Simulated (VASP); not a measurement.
# CrB4 (Immm) in VASP: a series of runs

The runs below take CrB4 through single point, with r2SCAN.

Program: VASP 6.6.1. These are calculated values, not measurements. Logs are shortened: lines on timing, memory, paths and dates and some standing lists are left out, and cuts for length are marked.

## Step 1: The cell of the first run

The structure is orthorhombic, space group Immm (No. 71). Conventional cell: a = 2.697 Å, b = 4.529 Å, c = 5.302 Å, α = 90.00°, β = 90.00°, γ = 90.00°. Within 2.7 Å of Cr (site symmetry mmm) lie 12 B at 2.02 to 2.10 Å and 2 Cr at 2.70 Å. B (site symmetry m) has 4 B at 1.66 to 1.76 Å and 3 Cr at 2.02 to 2.10 Å within 2.2 Å.

## Step 2: Single point, r2SCAN (6.48 Å³/atom)

File POSCAR:

```
CrB4
1.0
   -1.3485727790      2.2645801242      2.6512388004
    1.3485727790     -2.2645801242      2.6512388004
    1.3485727790      2.2645801242     -2.6512388004
Cr B
1 4
Direct
    0.0000000000      0.0000000000      0.0000000000
    0.8508268054      0.6564851509      0.1943416545
    0.1491731946      0.3435148491      0.8056583455
    0.5378565036      0.3435148491      0.1943416545
    0.4621434964      0.6564851509      0.8056583455
```

File INCAR.step1:

```
PREC = Accurate
ENCUT = 520
ISMEAR = 0
SIGMA = 0.1
LREAL = False
LASPH = True
NELM = 60
NBANDS = 20
GGA = PE
ALGO = Normal
EDIFF = 1E-4
LWAVE = True
LCHARG = False
```

File INCAR.step2:

```
PREC = Accurate
ENCUT = 520
EDIFF = 1E-6
ISMEAR = 0
SIGMA = 0.1
LREAL = False
LASPH = True
NELM = 60
ALGO = Normal
ISIF = 2
LWAVE = False
LCHARG = False
METAGGA = R2SCAN
LMIXTAU = True
NBANDS = 20
ISTART = 1
```

File KPOINTS:

```
Automatic mesh
0
Gamma
  14 14 14
```

Potentials or basis: VASP PAW PBE potentials, release 64 (Cr_pv, B).

Command:

```bash
$ cat potpaw_PBE.64/Cr_pv/POTCAR potpaw_PBE.64/B/POTCAR > POTCAR
$ cp INCAR.step1 INCAR
$ mpirun -np 1 vasp_std > vasp.out
$ cp INCAR.step2 INCAR
$ mpirun -np 1 vasp_std > vasp.out
```

OUTCAR:

```text
PREC = Accurate
   ENCUT = 520
   EDIFF = 1E-6
   ISMEAR = 0
   LREAL = False
   LASPH = True
   NELM = 60
   ISIF = 2
   METAGGA = R2SCAN
   ISTART = 1

 ion  position               nearest neighbor table
   1  0.000  0.000  0.000-   4 2.02   5 2.02   3 2.02   2 2.02   3 2.10   2 2.10   3 2.10   2 2.10
                             4 2.10   5 2.10   4 2.10   5 2.10
   2  0.851  0.656  0.194-   4 1.66   3 1.75   3 1.75   5 1.76   1 2.02   1 2.10   1 2.10
   3  0.149  0.344  0.806-   5 1.66   2 1.75   2 1.75   4 1.76   1 2.02   1 2.10   1 2.10
   4  0.538  0.344  0.194-   2 1.66   5 1.75   5 1.75   3 1.76   1 2.02   1 2.10   1 2.10
   5  0.462  0.656  0.806-   3 1.66   4 1.75   4 1.75   2 1.76   1 2.02   1 2.10   1 2.10

  LATTYP: Found a body centered orthorhombic cell.
 ALAT       =     2.6971455580
 B/A-ratio  =     1.6792420546
 C/A-ratio  =     1.9659590062

  Lattice vectors:

 A1 = (  -1.3485727790,   2.2645801242,   2.6512388004)
 A2 = (   1.3485727790,  -2.2645801242,   2.6512388004)
 A3 = (   1.3485727790,   2.2645801242,  -2.6512388004)

Analysis of symmetry for initial positions (statically):
=====================================================================
 Subroutine PRICEL returns:
 Original cell was already a primitive cell.

 Routine SETGRP: Setting up the symmetry group for a
 body centered orthorhombic supercell.

 Subroutine GETGRP returns: Found  8 space group operations
 (whereof  8 operations were pure point group operations)
 out of a pool of  8 trial point group operations.

The static configuration has the point symmetry D_2h.

Analysis of symmetry for dynamics (positions and initial velocities):
=====================================================================
 Subroutine PRICEL returns:
 Original cell was already a primitive cell.

 Routine SETGRP: Setting up the symmetry group for a
 body centered orthorhombic supercell.

 Subroutine GETGRP returns: Found  8 space group operations
 (whereof  8 operations were pure point group operations)
 out of a pool of  8 trial point group operations.

The dynamic configuration has the point symmetry D_2h.

 Subroutine INISYM returns: Found  8 space group operations
 (whereof  8 operations are pure point group operations),
 and found     1 'primitive' translations

----------------------------------------------------------------------------------------

                                     Primitive cell

  volume of cell :      32.3870

[... 91 lines left out ...]
   LASPH  =      T    aspherical Exc in radial PAW
   ENCUT  =  520.0 eV  38.22 Ry    6.18 a.u.   6.95  6.95  6.95*2*pi/ulx,y,z
   NELM   =     60;   NELMIN=  2; NELMDL=  0     # of ELM steps
   EDIFF  = 0.1E-05   stopping-criterion for ELM
   LREAL  =      F    real-space projection
   EDIFFG = 0.1E-04   stopping-criterion for IOM
   NSW    =      0    number of steps for IOM
   IBRION =     -1    ionic relax: 0-MD 1-quasi-New 2-CG
   NFREE  =      0    steps in history (QN), initial steepest desc. (CG)
   ISIF   =      2    stress and relaxation
   ISYM   =      2    0-nonsym 1-usesym 2-fastsym
   POTIM  = 0.5000    time-step for ionic-motion
   TEBEG  =    0.0;   TEEND  =   0.0 temperature during run
   PSTRESS=    0.0 pullay stress
   NELECT =      24.0000    total number of electrons
   NUPDOWN=      -1.0000    fix difference up-down
   EMIN   =  10.00;   EMAX   =-10.00  energy-range for DOS
   EFERMI =   0.00;   METHOD = LEGACY
   ISMEAR =     0;   SIGMA  =   0.10  broadening in eV -4-tet -1-fermi 0-gaus
   EFERMI_NEDOS =   21; number of points for ismear=-14 and -15
   IALGO  =     38    algorithm
   IMIX   =      4    mixing-type and parameters
     AMIX     =   0.40;   BMIX     =  1.00
     AMIX_MAG =   1.60;   BMIX_MAG =  1.00
  volume/ion in A,a.u.               =       6.48        43.71
  Fermi-wavevector in a.u.,A,eV,Ry     =   1.481454  2.799543 29.860801  2.194707
  Thomas-Fermi vector in A             =   2.595363
   LORBIT       =      0    0 simple, 1 ext, 2 COOP (PROOUT), +10 PAW based schemes
   METAGGA = R2SCAN    functional components
   LHFCALC =     F    Hartree Fock is set to
   AEXX    =    0.0000 exact exchange contribution
   IVDW    =     0    specifies the selected vdW correction
   LEPSILON=     F    determine dielectric tensor
   LRPA    =     F    only Hartree local field effects (RPA)
 non-spin polarized calculation
 Gauss-broadening in eV      SIGMA  =   0.10
  energy-cutoff  :      520.00
  volume of cell :       32.39
 maximum number of plane-waves:       888
   NGX = 13   NGY = 13   NGZ = 13

 number of electron      24.0000010 magnetization

 Free energy of the ion-electron system (eV)
  ---------------------------------------------------
  ext. energy  EPLUGINS =         0.00000000
  ---------------------------------------------------
  free energy    TOTEN  =       -45.15447182 eV

  energy without entropy =      -45.15313527  energy(sigma->0) =      -45.15380354

 E-fermi :  10.3095     XC(G=0): -14.4578

 val. band max:       10.2782688562   @ k =  -0.3571  -0.3571   0.2857
 cond. band min:      10.3258045002   @ k =  -0.4286  -0.3571   0.3571
 fundamental gap:      0.0475356439
 Fermi energy:        10.3095066485

 k-point     1 :       0.0000    0.0000    0.0000
  band No.  band energies     occupation
      1     -34.3991      2.00000
      2     -34.3941      2.00000
      3     -34.2509      2.00000
      4      -6.3956      2.00000
      5       0.8572      2.00000
      6       3.6507      2.00000
[... 541 lines left out ...]
     19      18.1871      0.00000
     20      18.6520      0.00000

 [... further k-points ...]
[... 5 lines left out ...]
  --------------------------------------------------------------------------------------
  -------------------------------------------------------------------------------------
  Total        9.3094403      9.2623434      9.3331910      0.0000000      0.0000000      0.0000000
  in kB      460.5356302    458.2057589    461.7105718      0.0000000      0.0000000      0.0000000
  external PRESSURE =     460.1506537 kB  Pullay stress =       0.0000000 kB

 VOLUME and BASIS-vectors are now :
 -----------------------------------------------------------------------------
  energy-cutoff  :      520.00
  volume of cell :       32.39
      direct lattice vectors                 reciprocal lattice vectors
    -1.348572779  2.264580124  2.651238800     0.000000000  0.220791481  0.188591084
     1.348572779 -2.264580124  2.651238800     0.370762341  0.000000000  0.188591084
     1.348572779  2.264580124 -2.651238800     0.370762341  0.220791481  0.000000000

 POSITION                                       TOTAL-FORCE (eV/Angst)
 -----------------------------------------------------------------------------------
      0.00000      0.00000      0.00000        -0.000000     -0.000000      0.000000
      0.00000      0.88020      3.48100        -0.000000     -0.003418     -0.002251
      1.34857      1.38438     -0.82976         0.000000      0.003418      0.002251
      0.00000      0.88020      1.82148        -0.000000     -0.003418      0.002251
      1.34857      1.38438      0.82976        -0.000000      0.003418     -0.002251
 -----------------------------------------------------------------------------------
    total drift:                               -0.000000     -0.000000     -0.000000

  FREE ENERGIE OF THE ION-ELECTRON SYSTEM (eV)
  ---------------------------------------------------
  free  energy   TOTEN  =       -45.1544718153 eV

  energy  without entropy=      -45.1531352650  energy(sigma->0) =      -45.15380354
```

It took 8.1 min on 1 thread of Intel Xeon 6975P-C (Granite Rapids), shared host; peak memory 0.36 GiB.

What came out:

| Item | Value |
| --- | --- |
| Free energy | -45.1545 eV |
| Pressure | 46.0 GPa |
| Largest force | 0.004 eV/Å |
| Band gap on the k mesh | zero (bands 12 and 13 overlap by 0.51 eV) |

Forces in eV/Å, atoms in the order of the input:
```
Cr   0.000  0.000  0.000
B    0.000 -0.003 -0.002
B    0.000  0.003  0.002
B    0.000 -0.003  0.002
B    0.000  0.003 -0.002
```

Caveat: the cell stands under pressure; the PAW data sets were made with another functional, which shifts forces and pressure a little; the run has no spin polarisation. Spin polarisation is off, so any magnetic state and its effect on volume and gap are missing.

## Step 3: Single point, r2SCAN (6.70 Å³/atom)

This run uses another cell than the first one, of 6.70 Å³/atom.

File POSCAR:

```
CrB4
1.0
   -1.3679860308      2.2901999648      2.6724807231
    1.3679860308     -2.2901999648      2.6724807231
    1.3679860308      2.2901999648     -2.6724807231
Cr B
1 4
Direct
    0.0000000000      0.0000000000      0.0000000000
    0.8516003692      0.6568074401      0.1947929291
    0.1483996308      0.3431925599      0.8052070709
    0.5379854890      0.3431925599      0.1947929291
    0.4620145110      0.6568074401      0.8052070709
```

Edit INCAR.step1 of step 2 so:

```diff
@@ -6,3 +6,3 @@
 LASPH = True
-NELM = 60
+NELM = 100
 NBANDS = 20
```

Edit INCAR.step2 of step 2 so:

```diff
@@ -2,3 +2,3 @@
 ENCUT = 520
-EDIFF = 1E-6
+EDIFF = 1E-7
 ISMEAR = 0
@@ -7,3 +7,3 @@
 LASPH = True
-NELM = 60
+NELM = 100
 ALGO = Normal
```

File KPOINTS:

```
regular mesh
0
Gamma
  14 14 14
```

Potentials or basis: VASP PAW PBE potentials, release 64 (Cr_pv, B).

Command:

```bash
$ cat potpaw_PBE.64/Cr_pv/POTCAR potpaw_PBE.64/B/POTCAR > POTCAR
$ cp INCAR.step1 INCAR
$ mpirun -np 1 vasp_std > vasp.out
$ cp INCAR.step2 INCAR
$ mpirun -np 1 vasp_std > vasp.out
```

Wall time 9.3 min (1 thread of Intel Xeon 6975P-C (Granite Rapids), shared host); peak memory 0.37 GiB.

The run converged. Its results:

```
Free energy            : -45.4226 eV
Pressure               : 31.9 GPa
Largest force          : 0.003 eV/Å
Band gap on the k mesh : zero (bands 12 and 13 overlap by 0.50 eV)
```

Forces in eV/Å, atoms in the order of the input:
```
Cr   0.000  0.000  0.000
B    0.000 -0.003 -0.002
B    0.000  0.003  0.002
B    0.000 -0.003  0.002
B    0.000  0.003 -0.002
```

Stress tensor (GPa, compression positive):
```
31.93  0.00  0.00
 0.00 31.69  0.00
 0.00  0.00 31.99
```

Levels at points of the mesh, in eV from the Fermi level:
```csv
k point,band 8,band 9,band 10,band 11,band 12,band 13,band 14,band 15,band 16,band 17
"(0.00, 0.00, 0.00)",-5.81,-5.14,-2.92,-2.71,-0.91,3.91,4.22,4.66,4.90,5.18
"(0.50, 0.00, 0.00)",-4.02,-3.42,-3.18,-2.37,-0.22,0.34,3.11,4.22,4.32,4.44
"(0.00, 0.50, 0.00)",-5.80,-5.25,-4.79,-4.12,-2.39,2.00,3.38,3.65,4.02,4.22
"(0.50, 0.50, 0.00)",-6.86,-5.12,-5.09,-2.15,-0.66,0.88,2.12,3.32,4.22,5.15
"(0.50, 0.50, 0.50)",-2.57,-2.42,-2.07,-0.80,-0.07,0.02,0.77,3.38,3.45,4.23
```

Caveat: the cell stands under pressure; the PAW data sets were made with another functional, which shifts forces and pressure a little; the run has no spin polarisation. Spin polarisation is off, so any magnetic state and its effect on volume and gap are missing.
